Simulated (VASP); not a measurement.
# BaFe2S3: input slips in a magnetic run and what they do, part 2 of 2

Some runs on the magnet BaFe2S3 get a fault in the input on purpose. Which of them show, and how? The starting structure is a measured crystal structure from the Crystallography Open Database. The reference starts from antiferromagnetic moments, in one pattern that fits into this cell.

VASP 6.6.1.

Results so far: reference 2.34 μB on Fe.

## Step 4: Run with a list of starting moments that is one short

Level of this step: PBEsol, spin-polarised from a ferromagnetic start; plane waves and PAW (Ba_sv, Fe, S) (VASP).

A slip made on purpose: a list of starting moments that is one short. Against step 2 the input has MAGMOM = 1 1 1 1 1 1 1 1 1 1 1 (also changed: NELM).

INCAR

```
SYSTEM = BaFe2S3
PREC = Accurate
ENCUT = 400
EDIFF = 1E-06
NELM = 60
ISMEAR = 1
SIGMA = 0.15
LREAL = .FALSE.
ALGO = Normal
GGA = PS
NBANDS = 62
ISPIN = 2
MAGMOM = 1 1 1 1 1 1 1 1 1 1 1
LMAXMIX = 4
LORBIT = 11
LWAVE = .FALSE.
LCHARG = .FALSE.
KPAR = 8
```

POSCAR

```
BaFe2S3
1.0
    4.3917500000     -5.6095000000      0.0000000000
    4.3917500000      5.6095000000      0.0000000000
    0.0000000000      0.0000000000      5.2860000000
Ba Fe S
2 4 6
Direct
    0.6859000000      0.3141000000      0.7500000000
    0.3141000000      0.6859000000      0.2500000000
    0.8464000000      0.8464000000      0.5000000000
    0.1536000000      0.1536000000      0.0000000000
    0.1536000000      0.1536000000      0.5000000000
    0.8464000000      0.8464000000      0.0000000000
    0.1147000000      0.8853000000      0.7500000000
    0.8853000000      0.1147000000      0.2500000000
    0.4158000000      0.1694000000      0.2500000000
    0.5842000000      0.8306000000      0.7500000000
    0.1694000000      0.4158000000      0.7500000000
    0.8306000000      0.5842000000      0.2500000000
```

KPOINTS

```
Automatic mesh
0
Gamma
4 4 6
0 0 0
```

The projector-augmented-wave data sets are Ba_sv, Fe and S (PBE family, release 64).

Launch:

```
$ mpirun -np 8 vasp_std
```

Log:

```text
running    8 mpi-ranks, on    1 nodes
[...]
-----------------------------------------------------------------------------
|                                                                             |
|     EEEEEEE  RRRRRR   RRRRRR   OOOOOOO  RRRRRR      ###     ###     ###     |
|     E        R     R  R     R  O     O  R     R     ###     ###     ###     |
|     E        R     R  R     R  O     O  R     R     ###     ###     ###     |
|     EEEEE    RRRRRR   RRRRRR   O     O  RRRRRR       #       #       #      |
|     E        R   R    R   R    O     O  R   R                               |
|     E        R    R   R    R   O     O  R    R      ###     ###     ###     |
|     EEEEEEE  R     R  R     R  OOOOOOO  R     R     ###     ###     ###     |
|                                                                             |
|     ERROR: You have set 11 value(s) for MAGMOM; however for                 |
|     spin-polarized calculations (ISPIN=2), MAGMOM has to be a list of       |
|     NIONS values. NIONS=12 in your calculation.                             |
|                                                                             |
|       ---->  I REFUSE TO CONTINUE WITH THIS SICK JOB ... BYE!!! <----       |
|                                                                             |
 -----------------------------------------------------------------------------

1
1
1
1
1
1
1
1
```

The job ended after 5.6 s (8 MPI ranks of Intel Xeon Platinum 8488C (Sapphire Rapids), shared host).

VASP stopped with this message: “ERROR: You have set 11 value(s) for MAGMOM; however for spin-polarized calculations (ISPIN=2), MAGMOM has to be a list of NIONS values. NIONS=12 in your calculation”.

## Step 5: Run with starting moments of zero

A slip made on purpose: starting moments of zero. Against step 2 the input has MAGMOM = 0 0 0 0 0 0 0 0 0 0 0 0 (also changed: NELM).

INCAR: that of step 4 with these lines changed.

```diff
@@ -12,3 +12,3 @@
 ISPIN = 2
-MAGMOM = 1 1 1 1 1 1 1 1 1 1 1
+MAGMOM = 0 0 0 0 0 0 0 0 0 0 0 0
 LMAXMIX = 4
```

POSCAR is that of step 4.

KPOINTS is that of step 4.

Launch:

```
$ mpirun -np 8 vasp_std
```

Log:

```text
[... set-up lines as in an earlier step ...]
 entering main loop
       N       E                     dE             d eps       ncg     rms          rms(c)
DAV:   1     0.745502748927E+03    0.74550E+03   -0.29933E+04  6944   0.110E+03
DAV:   2     0.244214441144E+02   -0.72108E+03   -0.68503E+03  7062   0.312E+02
DAV:   3    -0.786845756050E+02   -0.10311E+03   -0.98088E+02  9576   0.130E+02
DAV:   4    -0.851775601252E+02   -0.64930E+01   -0.64036E+01 10040   0.335E+01
[...]
DAV:  15    -0.771804959051E+02   -0.16973E-05   -0.13615E-05  9448   0.130E-02    0.557E-02
DAV:  16    -0.771804972654E+02   -0.13603E-05   -0.39159E-06  7632   0.837E-03    0.240E-02
DAV:  17    -0.771804978802E+02   -0.61482E-06   -0.29368E-06  6422   0.652E-03
   1 F= -.77180498E+02 E0= -.77181754E+02  d E =0.376917E-02  mag=     0.0034
```

Wall time 88 s (8 MPI ranks); peak memory 5 GiB.

From OUTCAR (step 5):

```text
  Total      -18.1769774    -18.9948786    -19.0322512      0.0000000      0.0000000      0.0000000
  in kB     -111.8184153   -116.8498579   -117.0797607      0.0000000      0.0000000      0.0000000
  external PRESSURE =    -115.2493446 kB  Pullay stress =       0.0000000 kB

 POSITION                                       TOTAL-FORCE (eV/Angst)
 -----------------------------------------------------------------------------------
      4.39175     -2.08561      3.96450        -0.000000     -0.063827     -0.000000
      4.39175      2.08561      1.32150        -0.000000      0.063827     -0.000000
      7.43435      0.00000      2.64300         0.622851      0.000000      0.000000
      1.34915      0.00000      0.00000        -0.622851      0.000000     -0.000000
      1.34915      0.00000      2.64300        -0.622851      0.000000     -0.000000
      7.43435      0.00000      0.00000         0.622851      0.000000      0.000000
      4.39175      4.32268      3.96450        -0.000000      2.427466     -0.000000
      4.39175     -4.32268      1.32150        -0.000000     -2.427466      0.000000
      2.57005     -1.38218      1.32150        -1.076879      1.533196      0.000000
      6.21345      1.38218      3.96450         1.076879     -1.533196     -0.000000
      2.57005      1.38218      3.96450        -1.076879     -1.533196     -0.000000
      6.21345     -1.38218      1.32150         1.076879      1.533196      0.000000
 -----------------------------------------------------------------------------------
    total drift:                                0.000000      0.000000     -0.000000

  FREE ENERGIE OF THE ION-ELECTRON SYSTEM (eV)
  ---------------------------------------------------
  free  energy   TOTEN  =       -77.1804978802 eV

  energy  without entropy=      -77.1842670492  energy(sigma->0) =      -77.18175427

 magnetization (x)
# of ion       s       p       d       tot
------------------------------------------
    1        0.000   0.000   0.000   0.000
    2        0.000   0.000   0.000   0.000
    3        0.000   0.000   0.001   0.001
    4        0.000   0.000   0.001   0.001
    5        0.000   0.000   0.001   0.001
    6        0.000   0.000   0.001   0.001
    7        0.000  -0.000   0.000  -0.000
    8        0.000  -0.000   0.000  -0.000
    9        0.000   0.000   0.000   0.000
   10        0.000   0.000   0.000   0.000
   11        0.000   0.000   0.000   0.000
   12        0.000   0.000   0.000   0.000
--------------------------------------------------
tot          0.000   0.000   0.003   0.003

[... 2 parts as in an earlier step ...]

[... 1 further part left out ...]
[key lines of the parts left out:]
E-fermi :   4.1603
```

Starting moments of zero: the moments inside the Fe spheres have a mean size of 0.00 μB, and the cell carries 0.00 μB, with no gap.

## Step 6: Run with a smearing far too wide

A slip made on purpose: a smearing far too wide. Against step 2 the input has ISMEAR = -1 and SIGMA = 0.8 (also changed: NELM).

INCAR

```
SYSTEM = BaFe2S3
PREC = Accurate
ENCUT = 400
EDIFF = 1E-06
NELM = 60
ISMEAR = -1
SIGMA = 0.8
LREAL = .FALSE.
ALGO = Normal
GGA = PS
NBANDS = 62
ISPIN = 2
MAGMOM = 0 0 3 -3 3 -3 0 0 0 0 0 0
LMAXMIX = 4
LORBIT = 11
LWAVE = .FALSE.
LCHARG = .FALSE.
KPAR = 8
```

POSCAR is that of step 5.

KPOINTS is that of step 5.

Launch:

```
$ mpirun -np 8 vasp_std
```

Log:

```text
[... set-up lines as in an earlier step ...]
 entering main loop
       N       E                     dE             d eps       ncg     rms          rms(c)
DAV:   1     0.741845273904E+03    0.74185E+03   -0.29930E+04  6944   0.110E+03
DAV:   2     0.175712233505E+02   -0.72427E+03   -0.68790E+03  7060   0.313E+02
DAV:   3    -0.894780769695E+02   -0.10705E+03   -0.10206E+03  9952   0.132E+02
DAV:   4    -0.961267284059E+02   -0.66487E+01   -0.65296E+01 10088   0.350E+01
[...]
DAV:  30    -0.883508705736E+02   -0.14467E-05   -0.14437E-05  4162   0.158E-04    0.876E-05
DAV:  31    -0.883508717648E+02   -0.11913E-05   -0.11899E-05  4150   0.213E-04    0.708E-05
DAV:  32    -0.883508727138E+02   -0.94895E-06   -0.94944E-06  4126   0.971E-05
   1 F= -.88350873E+02 E0= -.78498699E+02  d E =-.197043E+02  mag=     0.0000
```

It took 2.4 min on 8 MPI ranks; peak memory 5.1 GiB; 19 min of CPU time.

From OUTCAR (step 6):

```text
  Total       -6.8045720     -7.0992619     -7.1460590      0.0000000     -0.0000000      0.0000000
  in kB      -41.8593499    -43.6721792    -43.9600587      0.0000000     -0.0000000      0.0000000
  external PRESSURE =     -43.1638626 kB  Pullay stress =       0.0000000 kB

 POSITION                                       TOTAL-FORCE (eV/Angst)
 -----------------------------------------------------------------------------------
      4.39175     -2.08561      3.96450         0.000000     -0.086017      0.000000
      4.39175      2.08561      1.32150         0.000000      0.086017      0.000000
      7.43435      0.00000      2.64300        -0.016935     -0.000000     -0.000000
      1.34915      0.00000      0.00000         0.016935     -0.000000     -0.000000
      1.34915      0.00000      2.64300         0.016935     -0.000000     -0.000000
      7.43435      0.00000      0.00000        -0.016935     -0.000000     -0.000000
      4.39175      4.32268      3.96450         0.000000      0.581545     -0.000000
      4.39175     -4.32268      1.32150         0.000000     -0.581545      0.000000
      2.57005     -1.38218      1.32150        -0.468519      0.600779     -0.000000
      6.21345      1.38218      3.96450         0.468519     -0.600779      0.000000
      2.57005      1.38218      3.96450        -0.468519     -0.600779     -0.000000
      6.21345     -1.38218      1.32150         0.468519      0.600779      0.000000
 -----------------------------------------------------------------------------------
    total drift:                                0.000000      0.000000     -0.000000

  FREE ENERGIE OF THE ION-ELECTRON SYSTEM (eV)
  ---------------------------------------------------
  free  energy   TOTEN  =       -88.3508727138 eV

  energy  without entropy=      -68.6465258308  energy(sigma->0) =      -78.49869927

 magnetization (x)
# of ion       s       p       d       tot
------------------------------------------
    1        0.000   0.000   0.000   0.000
    2        0.000   0.000   0.000   0.000
    3       -0.000  -0.000   0.000   0.000
    4        0.000   0.000  -0.000  -0.000
    5       -0.000  -0.000   0.000   0.000
    6        0.000   0.000  -0.000  -0.000
    7        0.000   0.000   0.000   0.000
    8        0.000   0.000   0.000   0.000
    9        0.000   0.000   0.000   0.000
   10        0.000   0.000   0.000   0.000
   11        0.000   0.000   0.000   0.000
   12        0.000   0.000   0.000   0.000
--------------------------------------------------
tot          0.000   0.000   0.000   0.000

[... 2 parts as in an earlier step ...]

[... 1 further part left out ...]
[key lines of the parts left out:]
E-fermi :   4.1307
```

A smearing far too wide: the moments inside the Fe spheres have a mean size of 0.00 μB, and the cell carries 0.00 μB, with no gap.

## Step 7: Run with spin polarisation switched off

A slip made on purpose: spin polarisation switched off. Against step 2 the input has no ISPIN and no MAGMOM (also changed: NELM, NBANDS and LMAXMIX).

INCAR

```
SYSTEM = BaFe2S3
PREC = Accurate
ENCUT = 400
EDIFF = 1E-06
NELM = 60
ISMEAR = 1
SIGMA = 0.15
LREAL = .FALSE.
ALGO = Normal
GGA = PS
NBANDS = 56
LORBIT = 11
LWAVE = .FALSE.
LCHARG = .FALSE.
KPAR = 8
```

POSCAR is that of step 6.

KPOINTS is that of step 6.

Launch:

```
$ mpirun -np 8 vasp_std
```

Log:

```text
[... set-up lines as in an earlier step ...]
 entering main loop
       N       E                     dE             d eps       ncg     rms          rms(c)
DAV:   1     0.772253885540E+03    0.77225E+03   -0.30474E+04  3136   0.123E+03
DAV:   2     0.399592705998E+02   -0.73229E+03   -0.70729E+03  3208   0.347E+02
DAV:   3    -0.776680869157E+02   -0.11763E+03   -0.11261E+03  4872   0.146E+02
DAV:   4    -0.852212082061E+02   -0.75531E+01   -0.74546E+01  4632   0.391E+01
[...]
DAV:  14    -0.771804922044E+02   -0.16555E-04   -0.71071E-05  4744   0.464E-02    0.126E-01
DAV:  15    -0.771804971304E+02   -0.49259E-05   -0.29060E-05  4320   0.198E-02    0.399E-02
DAV:  16    -0.771804976603E+02   -0.52997E-06   -0.21703E-06  2456   0.100E-02
   1 F= -.77180498E+02 E0= -.77181754E+02  d E =0.376936E-02
```

It took 40 s on 8 MPI ranks; peak memory 3.7 GiB.

From OUTCAR (step 7):

```text
  Total      -18.1864666    -19.0064237    -19.0424900      0.0000000      0.0000000      0.0000000
  in kB     -111.8767894   -116.9208791   -117.1427465      0.0000000      0.0000000      0.0000000
  external PRESSURE =    -115.3134717 kB  Pullay stress =       0.0000000 kB

 POSITION                                       TOTAL-FORCE (eV/Angst)
 -----------------------------------------------------------------------------------
      4.39175     -2.08561      3.96450        -0.000000     -0.063898     -0.000000
      4.39175      2.08561      1.32150        -0.000000      0.063898      0.000000
      7.43435      0.00000      2.64300         0.622958      0.000000      0.000000
      1.34915      0.00000      0.00000        -0.622958      0.000000     -0.000000
      1.34915      0.00000      2.64300        -0.622958      0.000000      0.000000
      7.43435      0.00000      0.00000         0.622958      0.000000      0.000000
      4.39175      4.32268      3.96450        -0.000000      2.427673     -0.000000
      4.39175     -4.32268      1.32150        -0.000000     -2.427673      0.000000
      2.57005     -1.38218      1.32150        -1.077013      1.533297      0.000000
      6.21345      1.38218      3.96450         1.077013     -1.533297     -0.000000
      2.57005      1.38218      3.96450        -1.077013     -1.533297      0.000000
      6.21345     -1.38218      1.32150         1.077013      1.533297      0.000000
 -----------------------------------------------------------------------------------
    total drift:                                0.000000      0.000000     -0.000000

  FREE ENERGIE OF THE ION-ELECTRON SYSTEM (eV)
  ---------------------------------------------------
  free  energy   TOTEN  =       -77.1804976603 eV

  energy  without entropy=      -77.1842670171  energy(sigma->0) =      -77.18175411

[... 1 part as in an earlier step ...]

[... 2 further parts left out ...]
[key lines of the parts left out:]
E-fermi :   4.1604
```

Without spin polarisation there are no moments by construction; the energy lies +107.9 meV an atom from the reference.

## Step 8: Comparison

```
                                         run            ended  mean size of the moment on Fe (μB)  cell (μB)  gap on the mesh (eV)  core minutes
                                   reference        converged                                2.34        0.0                  none          18.7
                    too few electronic steps    not converged                                   -          -                     -          3.73
a list of starting moments that is one short  stopped by VASP                                   -          -                     -         0.747
                    starting moments of zero        converged                                 0.0        0.0                  none          11.7
                     a smearing far too wide        converged                                 0.0        0.0                  none          19.2
              spin polarisation switched off        converged                                 0.0          -                  none          5.33
```

Core minutes are wall time times ranks of the run shown, on a shared host.

## Step 9: Results

```json
{"mean size of the moment on Fe, reference": "2.34 μB", "mean size of the moment on Fe, starting moments of zero": "0.00 μB", "mean size of the moment on Fe, a smearing far too wide": "0.00 μB", "mean size of the moment on Fe, spin polarisation switched off": "0.00 μB", "run with too few electronic steps": "not converged", "run with a list of starting moments that is one short": "stopped by VASP"}
```

In words: VASP stopped by itself in the run with a list of starting moments that is one short. The run with too few electronic steps didn't converge. Finished, but with signs in the output that stand out against the reference: starting moments of zero, with the Fe moment changed from 2.34 to 0.00 μB and the energy by +108 meV an atom (signs: no moments, where the reference has up to 2.34 μB, a stress of up to 11.7 GPa and forces of up to 2.43 eV/Å); a smearing far too wide, with the Fe moment changed from 2.34 to 0.00 μB (signs: a largest site moment of 0.00 μB against 2.34 μB, a stress that differs by up to 2.3 GPa and a large entropy term in the energy); spin polarisation switched off, with the Fe moment changed from 2.34 to 0.00 μB and the energy by +108 meV an atom (signs: no moments, where the reference has up to 2.34 μB, a stress of up to 11.7 GPa and forces of up to 2.43 eV/Å). Further runs on this material are not shown.

[Lines on the potential files, build, host, timing and source positions are cut from VASP's logs without a mark.]

[Logs are printed without paths, hosts, clocks, repeated set-up lines and the standing remarks that a program may print on its own settings, such as how far it seeks lower states.]

[Hosts, paths, dates, database ids (printed as entryN), source tags and the programs' standing remarks are cut or masked in the printed files.]
